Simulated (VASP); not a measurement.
# HgPbSe2: structure and properties in VASP, part 2 of 7

Aim: relax HgPbSe2, then compute properties on the relaxed cell. The cell is invented: it takes the structure of a Materials Project entry for CdHgSe2 (space group 115 there), with some of its atoms replaced by other elements, volume scaled by an estimate. It may not be a known or stable phase.

VASP 6.6.1, plane waves and PAW; the level of theory is named at each step.

So far, gap on the k-mesh (eV): step 2 (rough relaxation of the start cell) 0.860.

### 3. Relaxing cell and atoms (MS2)

Level of this step: MS2; plane waves and PAW (Pb_d, Hg, Se); invented cell (VASP).

Properties are meant for the cell that this level of theory prefers, so cell and atoms are relaxed first (ISIF = 3) until forces and stress are small; EDIFFG sets the threshold.

INCAR

```
SYSTEM = HgPbSe2
PREC = Accurate
ENCUT = 400
EDIFF = 1E-06
NELM = 100
ISMEAR = 0
SIGMA = 0.05
LREAL = .FALSE.
ALGO = Normal
METAGGA = MS2
LASPH = .TRUE.
NBANDS = 25
LORBIT = 11
LWAVE = .FALSE.
LCHARG = .FALSE.
KPAR = 2
IBRION = 2
NSW = 60
ISIF = 3
EDIFFG = -0.01
```

POSCAR

```
HgPbSe2
1.0
    4.5961536652      0.0000000000      0.0000000000
    0.0000000000      4.5961536652      0.0000000000
    0.0000000000      0.0000000000      6.4859522064
Pb Hg Se
1 1 2
Direct
    0.5000000000      0.5000000000      0.5000000000
    0.0000000000      0.0000000000      0.0000000000
    0.5000000000      0.0000000000      0.2146467598
    0.0000000000      0.5000000000      0.7853532402
```

KPOINTS

```
Automatic mesh
0
Gamma
5 5 4
0 0 0
```

The projector-augmented-wave data sets are Pb_d, Hg and Se (PBE family, release 64).

Started as:

```console
$ mpirun -np 2 vasp_std
```

What it wrote:

```text
[banner, memory and clock lines left out]
running    2 mpi-ranks, on    1 nodes
 distrk:  each k-point on    1 cores,    2 groups
 distr:  one band on    1 cores,    1 groups

 POSCAR found type information on POSCAR PbHgSe
 POSCAR found :  3 types and       4 ions
 [... a notice as in an earlier step ...]

 LDA part: xc-table for (None), standard interpolation
 POSCAR, INCAR and KPOINTS ok, starting setup
 FFT: planning ... GRIDC
 FFT: planning ... GRID_SOFT
 FFT: planning ... GRID
 WAVECAR not read
 entering main loop
       N       E                     dE             d eps       ncg     rms          rms(c)
DAV:   1     0.314906234170E+03    0.31491E+03   -0.14366E+04   908   0.112E+03
DAV:   2     0.259447698746E+02   -0.28896E+03   -0.27991E+03   931   0.320E+02
DAV:   3    -0.159651401971E+01   -0.27541E+02   -0.26785E+02  1208   0.108E+02
DAV:   4    -0.234154648710E+01   -0.74503E+00   -0.74356E+00   952   0.212E+01
DAV:   5    -0.236433721042E+01   -0.22791E-01   -0.22783E-01  1269   0.371E+00    0.173E+01
DAV:   6     0.254363343514E+02    0.27801E+02   -0.56205E+01   948   0.112E+02    0.121E+01
DAV:   7     0.256751002548E+02    0.23877E+00   -0.21075E+00   968   0.154E+01    0.468E+00
DAV:   8     0.257692678811E+02    0.94168E-01   -0.41569E-01  1051   0.737E+00    0.148E+00
DAV:   9     0.257732139146E+02    0.39460E-02   -0.57883E-02  1022   0.220E+00    0.557E-01
DAV:  10     0.257704888450E+02   -0.27251E-02   -0.11488E-02  1028   0.957E-01    0.200E-01
DAV:  11     0.257704908994E+02    0.20544E-05   -0.16884E-03  1018   0.375E-01    0.592E-02
DAV:  12     0.257703604519E+02   -0.13045E-03   -0.18501E-04   964   0.105E-01    0.304E-02
DAV:  13     0.257703286568E+02   -0.31795E-04   -0.72388E-05  1004   0.721E-02    0.151E-02
DAV:  14     0.257703285298E+02   -0.12692E-06   -0.19405E-05  1198   0.499E-02    0.478E-03
DAV:  15     0.257703263114E+02   -0.22184E-05   -0.76905E-07   670   0.636E-03    0.170E-03
DAV:  16     0.257703261403E+02   -0.17118E-06   -0.15153E-07   514   0.295E-03
   1 F= 0.25770326E+02 E0= 0.25770326E+02  d E =0.257703E+02
 curvature:   0.00 expect dE= 0.000E+00 dE for cont linesearch  0.000E+00
 trial: gam= 0.00000 g(F)=  0.150E-03 g(S)=  0.265E-03 ort = 0.000E+00 (trialstep = 0.100E+01)
 search vector abs. value=  0.415E-03
 bond charge predicted
       N       E                     dE             d eps       ncg     rms          rms(c)
DAV:   1     0.257694227563E+02   -0.90356E-03   -0.48062E-02   941   0.196E+00    0.198E-01
DAV:   2     0.257698908855E+02    0.46813E-03   -0.23062E-03   973   0.536E-01    0.852E-02
DAV:   3     0.257699857473E+02    0.94862E-04   -0.25342E-04  1119   0.164E-01    0.560E-02
DAV:   4     0.257699930648E+02    0.73175E-05   -0.61815E-05  1230   0.875E-02    0.115E-02
DAV:   5     0.257699889408E+02   -0.41240E-05   -0.60440E-06  1077   0.224E-02    0.661E-03
DAV:   6     0.257699860377E+02   -0.29031E-05   -0.10406E-06   539   0.961E-03    0.139E-03
DAV:   7     0.257699860907E+02    0.53024E-07   -0.17504E-07   469   0.484E-03
   2 F= 0.25769986E+02 E0= 0.25769986E+02  d E =-.340050E-03
[... from here on, the cycles between the ionic steps are left out ...]
   3 F= 0.25769533E+02 E0= 0.25769533E+02  d E =-.793608E-03
   4 F= 0.25769330E+02 E0= 0.25769330E+02  d E =-.202922E-03
   5 F= 0.25768894E+02 E0= 0.25768894E+02  d E =-.638164E-03
   6 F= 0.25768775E+02 E0= 0.25768775E+02  d E =-.757482E-03
   7 F= 0.25768669E+02 E0= 0.25768669E+02  d E =-.863740E-03
   8 F= 0.25768585E+02 E0= 0.25768585E+02  d E =-.835860E-04
   9 F= 0.25768408E+02 E0= 0.25768408E+02  d E =-.260976E-03
  10 F= 0.25768405E+02 E0= 0.25768405E+02  d E =-.264076E-03
 curvature:   0.03 expect dE= 0.117E-05 dE for cont linesearch  0.593E-06
 ZBRENT: bracketing found
 ZBRENT: interpolating
 opt :   3.8783  next Energy=    25.768350 (dE=-0.319E-03)
 bond charge predicted
       N       E                     dE             d eps       ncg     rms          rms(c)
DAV:   1     0.257678875497E+02   -0.51709E-03   -0.72376E-02   912   0.192E+00    0.165E-01
DAV:   2     0.257682081651E+02    0.32062E-03   -0.19304E-03  1026   0.372E-01    0.976E-02
DAV:   3     0.257683441597E+02    0.13599E-03   -0.26000E-04  1047   0.162E-01    0.329E-02
DAV:   4     0.257683468612E+02    0.27015E-05   -0.51954E-05  1241   0.668E-02    0.118E-02
DAV:   5     0.257683473534E+02    0.49224E-06   -0.49291E-06   940   0.170E-02
  11 F= 0.25768347E+02 E0= 0.25768347E+02  d E =-.321439E-03
 curvature:  -2.67 expect dE=-0.171E-04 dE for cont linesearch -0.150E-07
 trial: gam= 0.02211 g(F)=  0.232E-06 g(S)=  0.618E-05 ort = 0.115E-05 (trialstep = 0.122E+01)
 search vector abs. value=  0.658E-05
 reached required accuracy - stopping structural energy minimisation
```

The job ended after 4.4 min (2 MPI ranks of AMD EPYC 9R45, shared host; peak memory 0.41 GiB; 8.8 min of CPU time).

From OUTCAR (step 3):

```text
  LATTYP: Found a simple tetragonal cell.
 ALAT       =     4.5961536652
 C/A-ratio  =     1.4111695733

The static configuration has the point symmetry D_2d.

 Found     18 irreducible k-points:

   k-points           NKPTS =     18   k-points in BZ     NKDIM =     18   number of bands    NBANDS=     25

   dimension x,y,z NGX =    30 NGY =   30 NGZ =   42
   dimension x,y,z NGXF=    60 NGYF=   60 NGZF=   84

   ENCUT  =  400.0 eV  29.40 Ry    5.42 a.u.   7.50  7.50 10.58*2*pi/ulx,y,z

   NELECT =      38.0000    total number of electrons

 E-fermi :   2.1650

 k-point     1 :       0.0000    0.0000    0.0000
  band No.  band energies     occupation
    ...
     15      -0.7213      2.00000
     16      -0.7213      2.00000
     17       0.8465      2.00000
     18       1.0782      2.00000
     19       1.0782      2.00000
     20       3.2369      0.00000
     21       3.5996      0.00000
     22       4.9207      0.00000
     23       4.9207      0.00000
     24       5.8851      0.00000
    ...

 k-point     2 :       0.2000    0.0000    0.0000
  band No.  band energies     occupation
    ...
     15      -1.1900      2.00000
     16      -0.5288      2.00000
     17       0.4685      2.00000
     18       0.9733      2.00000
     19       1.2771      2.00000
     20       3.5228      0.00000
     21       4.0930      0.00000
     22       4.9661      0.00000
     23       5.0455      0.00000
     24       6.4922      0.00000
    ...

  Total       -0.0137637     -0.0137637     -0.0115513      0.0000000     -0.0000000      0.0000000
  in kB       -0.1611507     -0.1611507     -0.1352471      0.0000000     -0.0000000      0.0000000
  external PRESSURE =      -0.1525161 kB  Pullay stress =       0.0000000 kB

  energy-cutoff  :      400.00
  volume of cell :      136.84
      direct lattice vectors                 reciprocal lattice vectors
     4.555068496  0.000000000  0.000000000     0.219535667  0.000000000  0.000000000
     0.000000000  4.555068496 -0.000000000     0.000000000  0.219535667 -0.000000000
    -0.000000000  0.000000000  6.595136249     0.000000000  0.000000000  0.151626890

 POSITION                                       TOTAL-FORCE (eV/Angst)
 -----------------------------------------------------------------------------------
      2.27753      2.27753      3.29757         0.000000     -0.000000      0.000000
     -0.00000      0.00000      0.00000        -0.000000     -0.000000      0.000000
      2.27753      4.55507      1.42659        -0.000000      0.000000      0.001551
     -0.00000      2.27753      5.16854         0.000000     -0.000000     -0.001551
 -----------------------------------------------------------------------------------
    total drift:                                0.000000      0.000000      0.000000

  FREE ENERGIE OF THE ION-ELECTRON SYSTEM (eV)
  ---------------------------------------------------
  free  energy   TOTEN  =        25.7683473534 eV

  energy  without entropy=       25.7683473534  energy(sigma->0) =       25.76834735

 total charge
# of ion       s       p       d       tot
------------------------------------------
    1        1.574   0.579   9.816  11.969
    2        0.693   0.360   9.376  10.429
    3        1.468   2.341   0.021   3.830
    4        1.468   2.341   0.021   3.830
--------------------------------------------------
tot          5.203   5.621  19.234  30.059

[... 2 parts as in an earlier step ...]

[... 7 further parts left out ...]
```

Step by step:

```csv
step,energy less that of the first step (eV),largest force (eV/Å),pressure (GPa),volume (Å³)
1,0.0000,0.0395,-0.04,137.01
2,-0.0003,0.0294,0.01,136.84
3,-0.0008,0.0014,0.16,136.32
4,-0.0010,0.0057,0.14,136.40
5,-0.0014,0.0186,0.07,136.64
6,-0.0016,0.0446,-0.08,137.11
7,-0.0017,0.0332,-0.02,136.90
8,-0.0017,0.0289,-0.01,136.89
9,-0.0019,0.0131,-0.02,136.87
10,-0.0019,0.0171,-0.02,136.81
11,-0.0020,0.0016,-0.02,136.84
```

```csv
"conventional cell, symmetrised",before,after,change
a (Å),4.596,4.555,-0.9 %
b (Å),4.596,4.555,-0.9 %
c (Å),6.486,6.595,+1.7 %
volume (Å³/atom),34.25,34.21,-0.1 %
```

The atoms that moved most (Å, as changes of fractional coordinates times the final cell):

```
atom     dx     dy      dz  length
 Se4  0.000  0.000  -0.011   0.011
 Se3  0.000  0.000   0.011   0.011
```

Final coordinates:

```xyz
4
Lattice="4.5551 0.0000 0.0000 0.0000 4.5551 0.0000 0.0000 0.0000 6.5951" Properties=species:S:1:pos:R:3 pbc="T T T"
Pb    2.2775    2.2775    3.2976
Hg    0.0000    0.0000    0.0000
Se    2.2775    0.0000    1.4266
Se    0.0000    2.2775    5.1685
```

Numbers from this step:

```yaml
irreducible_k_points: 18
fermi_energy: 2.165 eV
pressure: -0.01525 GPa
valence_top_at_k: 0, 0, 0.5
conduction_bottom_at_k: 0.4, 0, 0.5
least_direct_gap_at_k: 0, 0, 0.5
scf_cycles_over_all_ionic_steps: 79
gap_on_the_k_mesh: 0.4291 eV
least_direct_gap_on_the_k_mesh: 0.8782 eV
```

It ends with a largest force of 0.002 eV/Å and a pressure of -0.02 GPa.

(Continued in part 3 of 7.)

[Lines on the potential files, build, host, timing and source positions are cut from VASP's logs without a mark.]

[Logs are printed without paths, hosts, clocks, repeated set-up lines and the standing remarks that a program may print on its own settings, such as how far it seeks lower states.]

[Hosts, paths, dates, database ids (printed as entryN), source tags and the programs' standing remarks are cut or masked in the printed files.]

[A measured line is paired with the nearest computed mode of its activity, which favours agreement.]

[In band tables of VASP the shares of atoms and orbitals are scaled to a sum of 1 inside the atoms' spheres.]
